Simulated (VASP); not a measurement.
# Zr2Fe (I4/mcm) in VASP: a series of runs

Zr2Fe is run at these levels: PBEsol; tasks: single point.

All numbers are computed with VASP 6.6.1; they aren't measurements. Logs are shortened: lines on timing, memory, paths and dates and some standing lists are left out, and cuts for length are marked.

## 1. The cell of the first run

The structure is tetragonal, space group I4/mcm (No. 140). Conventional cell: a = 5.983 Å, b = 5.983 Å, c = 5.300 Å, α = 90.00°, β = 90.00°, γ = 90.00°. Zr (site symmetry m2m) has 4 Fe at 2.58 Å and 11 Zr at 2.90 to 3.35 Å within 3.4 Å. Within 3.4 Å of Fe (site symmetry 422) lie 8 Zr at 2.58 Å and 2 Fe at 2.65 Å.

## 2. Single point, PBEsol (15.81 Å³/atom)

Input file INCAR:

```
PREC = Accurate ; ENCUT = 520
EDIFF = 1E-6 ; ISMEAR = 0
SIGMA = 0.1 ; LREAL = False
LASPH = True ; NELM = 100
ALGO = Fast ; ISIF = 2
LWAVE = False ; LCHARG = True
GGA = PS ; LELF = True
LVHAR = True ; NBANDS = 41
```

Input file KPOINTS:

```
Automatic mesh
0
Gamma
  8 8 8
```

Input file POSCAR:

```
Zr2Fe
1.0
   -2.9915698982      2.9915698982      2.6497850564
    2.9915698982     -2.9915698982      2.6497850564
    2.9915698982      2.9915698982     -2.6497850564
Zr Fe
4 2
Direct
    0.6715719291      0.1715719291      0.8431438583
    0.1715719291      0.3284280709      0.5000000000
    0.3284280709      0.8284280709      0.1568561417
    0.8284280709      0.6715719291      0.5000000000
    0.2500000000      0.2500000000      0.0000000000
    0.7500000000      0.7500000000      0.0000000000
```

Potentials or basis: VASP PAW PBE potentials, release 64 (Zr_sv, Fe).

Started as:

```bash
> cat potpaw_PBE.64/Zr_sv/POTCAR potpaw_PBE.64/Fe/POTCAR > POTCAR
> mpirun -np 1 vasp_std > vasp.out
```

OUTCAR:

```text
PREC = Accurate
   ENCUT = 520
   EDIFF = 1E-6
   ISMEAR = 0
   LREAL = False
   LASPH = True
   NELM = 100
   ISIF = 2
   GGA = PS

 ion  position               nearest neighbor table
   1  0.672  0.172  0.843-   5 2.58   6 2.58   5 2.58   6 2.58   3 2.90   3 2.96   3 2.96   2 3.14
                             4 3.14   4 3.14   2 3.14   2 3.35   4 3.35   4 3.35   2 3.35
   2  0.172  0.328  0.500-   6 2.58   5 2.58   5 2.58   6 2.58   4 2.90   4 2.96   4 2.96   3 3.14
                             1 3.14   3 3.14   1 3.14   1 3.35   3 3.35   3 3.35   1 3.35
   3  0.328  0.828  0.157-   5 2.58   6 2.58   5 2.58   6 2.58   1 2.90   1 2.96   1 2.96   4 3.14
                             2 3.14   4 3.14   2 3.14   4 3.35   2 3.35   4 3.35   2 3.35
   4  0.828  0.672  0.500-   5 2.58   6 2.58   6 2.58   5 2.58   2 2.90   2 2.96   2 2.96   3 3.14
                             1 3.14   3 3.14   1 3.14   1 3.35   3 3.35   1 3.35   3 3.35
   5  0.250  0.250  0.000-   1 2.58   3 2.58   2 2.58   4 2.58   2 2.58   4 2.58   3 2.58   1 2.58
                             6 2.65   6 2.65
   6  0.750  0.750  0.000-   1 2.58   3 2.58   2 2.58   4 2.58   4 2.58   2 2.58   1 2.58   3 2.58
                             5 2.65   5 2.65

  LATTYP: Found a body centered tetragonal cell.
 ALAT       =     5.9831397964
 C/A-ratio  =     0.8857506749

  Lattice vectors:

 A1 = (  -2.9915698982,   2.9915698982,   2.6497850564)
 A2 = (   2.9915698982,  -2.9915698982,   2.6497850564)
 A3 = (   2.9915698982,   2.9915698982,  -2.6497850564)

Analysis of symmetry for initial positions (statically):
=====================================================================
 Subroutine PRICEL returns:
 Original cell was already a primitive cell.

 Routine SETGRP: Setting up the symmetry group for a
 body centered tetragonal supercell.

 Subroutine GETGRP returns: Found 16 space group operations
 (whereof  8 operations were pure point group operations)
 out of a pool of 16 trial point group operations.

The static configuration has the point symmetry C_4h.
 The point group associated with its full space group is D_4h.

Analysis of symmetry for dynamics (positions and initial velocities):
=====================================================================
 Subroutine PRICEL returns:
 Original cell was already a primitive cell.

 Routine SETGRP: Setting up the symmetry group for a
 body centered tetragonal supercell.

 Subroutine GETGRP returns: Found 16 space group operations
 (whereof  8 operations were pure point group operations)
 out of a pool of 16 trial point group operations.

The dynamic configuration has the point symmetry C_4h.
 The point group associated with its full space group is D_4h.

 Subroutine INISYM returns: Found 16 space group operations
 (whereof  8 operations are pure point group operations),
[... 113 lines left out ...]
   TEBEG  =    0.0;   TEEND  =   0.0 temperature during run
   PSTRESS=    0.0 pullay stress
   NELECT =      64.0000    total number of electrons
   NUPDOWN=      -1.0000    fix difference up-down
   EMIN   =  10.00;   EMAX   =-10.00  energy-range for DOS
   EFERMI =   0.00;   METHOD = LEGACY
   ISMEAR =     0;   SIGMA  =   0.10  broadening in eV -4-tet -1-fermi 0-gaus
   EFERMI_NEDOS =   21; number of points for ismear=-14 and -15
   IALGO  =     68    algorithm
   IMIX   =      4    mixing-type and parameters
     AMIX     =   0.40;   BMIX     =  1.00
     AMIX_MAG =   1.60;   BMIX_MAG =  1.00
  volume/ion in A,a.u.               =      15.81       106.69
  Fermi-wavevector in a.u.,A,eV,Ry     =   1.435859  2.713380 28.051016  2.061691
  Thomas-Fermi vector in A             =   2.555111
   LORBIT       =      0    0 simple, 1 ext, 2 COOP (PROOUT), +10 PAW based schemes
   GGA     = PS    functional components
   LHFCALC =     F    Hartree Fock is set to
   AEXX    =    0.0000 exact exchange contribution
   IVDW    =     0    specifies the selected vdW correction
   LEPSILON=     F    determine dielectric tensor
   LRPA    =     F    only Hartree local field effects (RPA)
 non-spin polarized calculation
 RMM-DIIS sequential band-by-band and
 Gauss-broadening in eV      SIGMA  =   0.10
  energy-cutoff  :      520.00
  volume of cell :       94.86
 maximum number of plane-waves:      2572
 NGX is ok and might be reduce to    40
   NGX = 19   NGY = 19   NGZ = 19

 number of electron      64.0000008 magnetization

 Free energy of the ion-electron system (eV)
  ---------------------------------------------------
  ext. energy  EPLUGINS =         0.00000000
  ---------------------------------------------------
  free energy    TOTEN  =       -54.50370261 eV

  energy without entropy =      -54.46895601  energy(sigma->0) =      -54.48632931

 E-fermi :  10.2683     XC(G=0): -12.6061

 val. band max:       10.2672467698   @ k =   0.3750   0.2500   0.0000
 cond. band min:      10.2703701380   @ k =   0.5000   0.1250   0.0000
 fundamental gap:      0.0031233682
 Fermi energy:        10.2682966795

 k-point     1 :       0.0000    0.0000    0.0000
  band No.  band energies     occupation
      1     -37.7554      2.00000
      2     -37.5663      2.00000
      3     -37.4640      2.00000
      4     -37.4640      2.00000
      5     -16.3977      2.00000
      6     -16.1385      2.00000
[... 1045 lines left out ...]
     40      12.4168      0.00000
     41      14.4084      0.00000

 [... further k-points ...]

------------------------ aborting loop because EDIFF is reached ----------------------------------------

  FORCE on cell =-STRESS in cart. coord.  units (eV):
  Direction    XX          YY          ZZ          XY          YZ          ZX
  --------------------------------------------------------------------------------------
  -------------------------------------------------------------------------------------
  Total       11.9171480     11.9171480     11.9879216      0.0000000     -0.0000000      0.0000000
  in kB      201.2861848    201.2861848    202.4815842      0.0000000     -0.0000000      0.0000000
  external PRESSURE =     201.6846512 kB  Pullay stress =       0.0000000 kB

 VOLUME and BASIS-vectors are now :
 -----------------------------------------------------------------------------
  energy-cutoff  :      520.00
  volume of cell :       94.86
      direct lattice vectors                 reciprocal lattice vectors
    -2.991569898  2.991569898  2.649785056     0.000000000  0.167136325  0.188694550
     2.991569898 -2.991569898  2.649785056     0.167136325  0.000000000  0.188694550
     2.991569898  2.991569898 -2.649785056     0.167136325  0.167136325  0.000000000

 POSITION                                       TOTAL-FORCE (eV/Angst)
 -----------------------------------------------------------------------------------
      1.02654      4.01811     -0.00000        -0.003108     -0.003108     -0.000000
      1.96503      1.02654      0.00000         0.003108     -0.003108      0.000000
      1.96503     -1.02654      2.64979         0.003108      0.003108      0.000000
      1.02654      1.96503      2.64979        -0.003108      0.003108     -0.000000
      0.00000      0.00000      1.32489        -0.000000     -0.000000     -0.000000
      0.00000      0.00000      3.97468         0.000000     -0.000000     -0.000000
 -----------------------------------------------------------------------------------
    total drift:                                0.000000     -0.000000      0.000000

  FREE ENERGIE OF THE ION-ELECTRON SYSTEM (eV)
  ---------------------------------------------------
  free  energy   TOTEN  =       -54.5037026051 eV

  energy  without entropy=      -54.4689560149  energy(sigma->0) =      -54.48632931
```

OSZICAR:

```text
N       E                     dE             d eps       ncg     rms          rms(c)
DAV:   1     0.848818245958E+03    0.84882E+03   -0.30353E+04  4838   0.173E+03
DAV:   2     0.367947395967E+02   -0.81202E+03   -0.78621E+03  5352   0.509E+02
DAV:   3    -0.481960910848E+02   -0.84991E+02   -0.77461E+02  7562   0.158E+02
[... 29 lines left out ...]
RMM:  33    -0.545037000697E+02   -0.56020E-06   -0.13432E-05  4905   0.242E-02    0.178E-03
RMM:  34    -0.545037008296E+02   -0.75990E-06   -0.13078E-05  4437   0.228E-02    0.105E-03
RMM:  35    -0.545037015416E+02   -0.71199E-06   -0.11237E-05  4740   0.225E-02    0.619E-04
RMM:  36    -0.545037021609E+02   -0.61936E-06   -0.10648E-05  4165   0.205E-02    0.605E-04
RMM:  37    -0.545037026051E+02   -0.44421E-06   -0.86976E-06  4024   0.199E-02
   1 F= -.54503703E+02 E0= -.54486329E+02  d E =-.347466E-01
```

It took 6.7 min on 1 thread of Intel Xeon 6975P-C (Granite Rapids), shared host; peak memory 0.37 GiB.

Results:

```
Free energy            : -54.5037 eV
Pressure               : 20.2 GPa
Largest force          : 0.004 eV/Å
Band gap on the k mesh : zero (bands 32 and 33 overlap by 1.12 eV)
```

Forces on the atoms (eV/Å):
```
Zr  -0.003 -0.003  0.000
Zr   0.003 -0.003  0.000
Zr   0.003  0.003  0.000
Zr  -0.003  0.003  0.000
Fe   0.000  0.000  0.000
Fe   0.000  0.000  0.000
```

Stress tensor (GPa, compression positive):
```
20.13  0.00  0.00
 0.00 20.13  0.00
 0.00  0.00 20.25
```

Levels at points of the mesh, in eV from the Fermi level:
| k point | band 30 | band 31 | band 32 | band 33 | band 34 | band 35 |
| --- | --- | --- | --- | --- | --- | --- |
| (0.00, 0.00, 0.00) | -0.57 | -0.04 | 0.91 | 0.96 | 0.96 | 1.05 |
| (0.50, 0.00, 0.00) | -1.07 | 0.06 | 0.06 | 0.13 | 0.13 | 1.23 |
| (0.50, 0.50, 0.00) | -0.67 | -0.45 | 0.05 | 0.51 | 0.54 | 0.66 |
| (0.50, 0.50, 0.50) | -0.86 | -0.42 | -0.18 | 0.15 | 0.15 | 0.38 |

Caveat: the cell stands under pressure; the PAW data sets were made with another functional, which shifts forces and pressure a little; the run has no spin polarisation.

## 3. Single point, PBEsol (16.35 Å³/atom)

This run uses another cell than the first one, of 16.35 Å³/atom.

Input file INCAR:

```
SYSTEM = Zr2Fe
  PREC = Accurate
  ENCUT = 520
  EDIFF = 1E-6
  ISMEAR = 0
  SIGMA = 0.1
  LREAL = .FALSE.
  LASPH = .TRUE.
  NELM = 100
  ALGO = Fast
  ISIF = 2
  LWAVE = .FALSE.
  LCHARG = .TRUE.
  GGA = PS
  LELF = .TRUE.
  LVHAR = .TRUE.
  NBANDS = 41
```

Input file KPOINTS:

```
regular mesh
0
G
  8 8 8
  0 0 0
```

Input file POSCAR:

```
Zr2Fe
1.0
   -3.0076259469      3.0076259469      2.7109407776
    3.0076259469     -3.0076259469      2.7109407776
    3.0076259469      3.0076259469     -2.7109407776
Zr Fe
4 2
Direct
    0.6750898770      0.1750898770      0.8501797539
    0.1750898770      0.3249101230      0.5000000000
    0.3249101230      0.8249101230      0.1498202461
    0.8249101230      0.6750898770      0.5000000000
    0.2500000000      0.2500000000      0.0000000000
    0.7500000000      0.7500000000      0.0000000000
```

Potentials or basis: VASP PAW PBE potentials, release 64 (Zr_sv, Fe).

Started as:

```bash
> cat potpaw_PBE.64/Zr_sv/POTCAR potpaw_PBE.64/Fe/POTCAR > POTCAR
> mpirun -np 1 vasp_std > vasp.out
```

Run time: 9 min. Hardware: 1 thread of Intel Xeon 6975P-C (Granite Rapids), shared host; peak memory 0.38 GiB.

The run converged. Its results:

| Property | Result |
| --- | --- |
| Free energy | -54.8565 eV |
| Pressure | 14.6 GPa |
| Largest force | 0.005 eV/Å |
| Band gap on the k mesh | zero (bands 32 and 33 overlap by 1.20 eV) |

Forces in eV/Å, atoms in the order of the input:
```
Zr   0.004  0.004  0.000
Zr  -0.004  0.004  0.000
Zr  -0.004 -0.004  0.000
Zr   0.004 -0.004  0.000
Fe   0.000  0.000  0.000
Fe   0.000  0.000  0.000
```

Stress tensor (GPa, compression positive):
```
14.52  0.00  0.00
 0.00 14.52  0.00
 0.00  0.00 14.69
```

Levels at points of the mesh, in eV from the Fermi level:
```
           k point  band 29  band 30  band 31  band 32  band 33  band 34  band 35  band 36
(0.00, 0.00, 0.00)    -0.46    -0.46     0.04     0.96     0.96     1.00     1.13     1.13
(0.50, 0.00, 0.00)    -1.08    -1.08     0.03     0.03     0.19     0.19     1.13     1.13
(0.50, 0.50, 0.00)    -0.83    -0.67    -0.52    -0.01     0.50     0.63     0.67     0.68
(0.50, 0.50, 0.50)    -1.36    -0.83    -0.57     0.03     0.09     0.09     0.37     1.64
```

Caveat: the cell stands under pressure; the PAW data sets were made with another functional, which shifts forces and pressure a little; the run has no spin polarisation. Spin polarisation is off, so any magnetic state and its effect on volume and gap are missing.
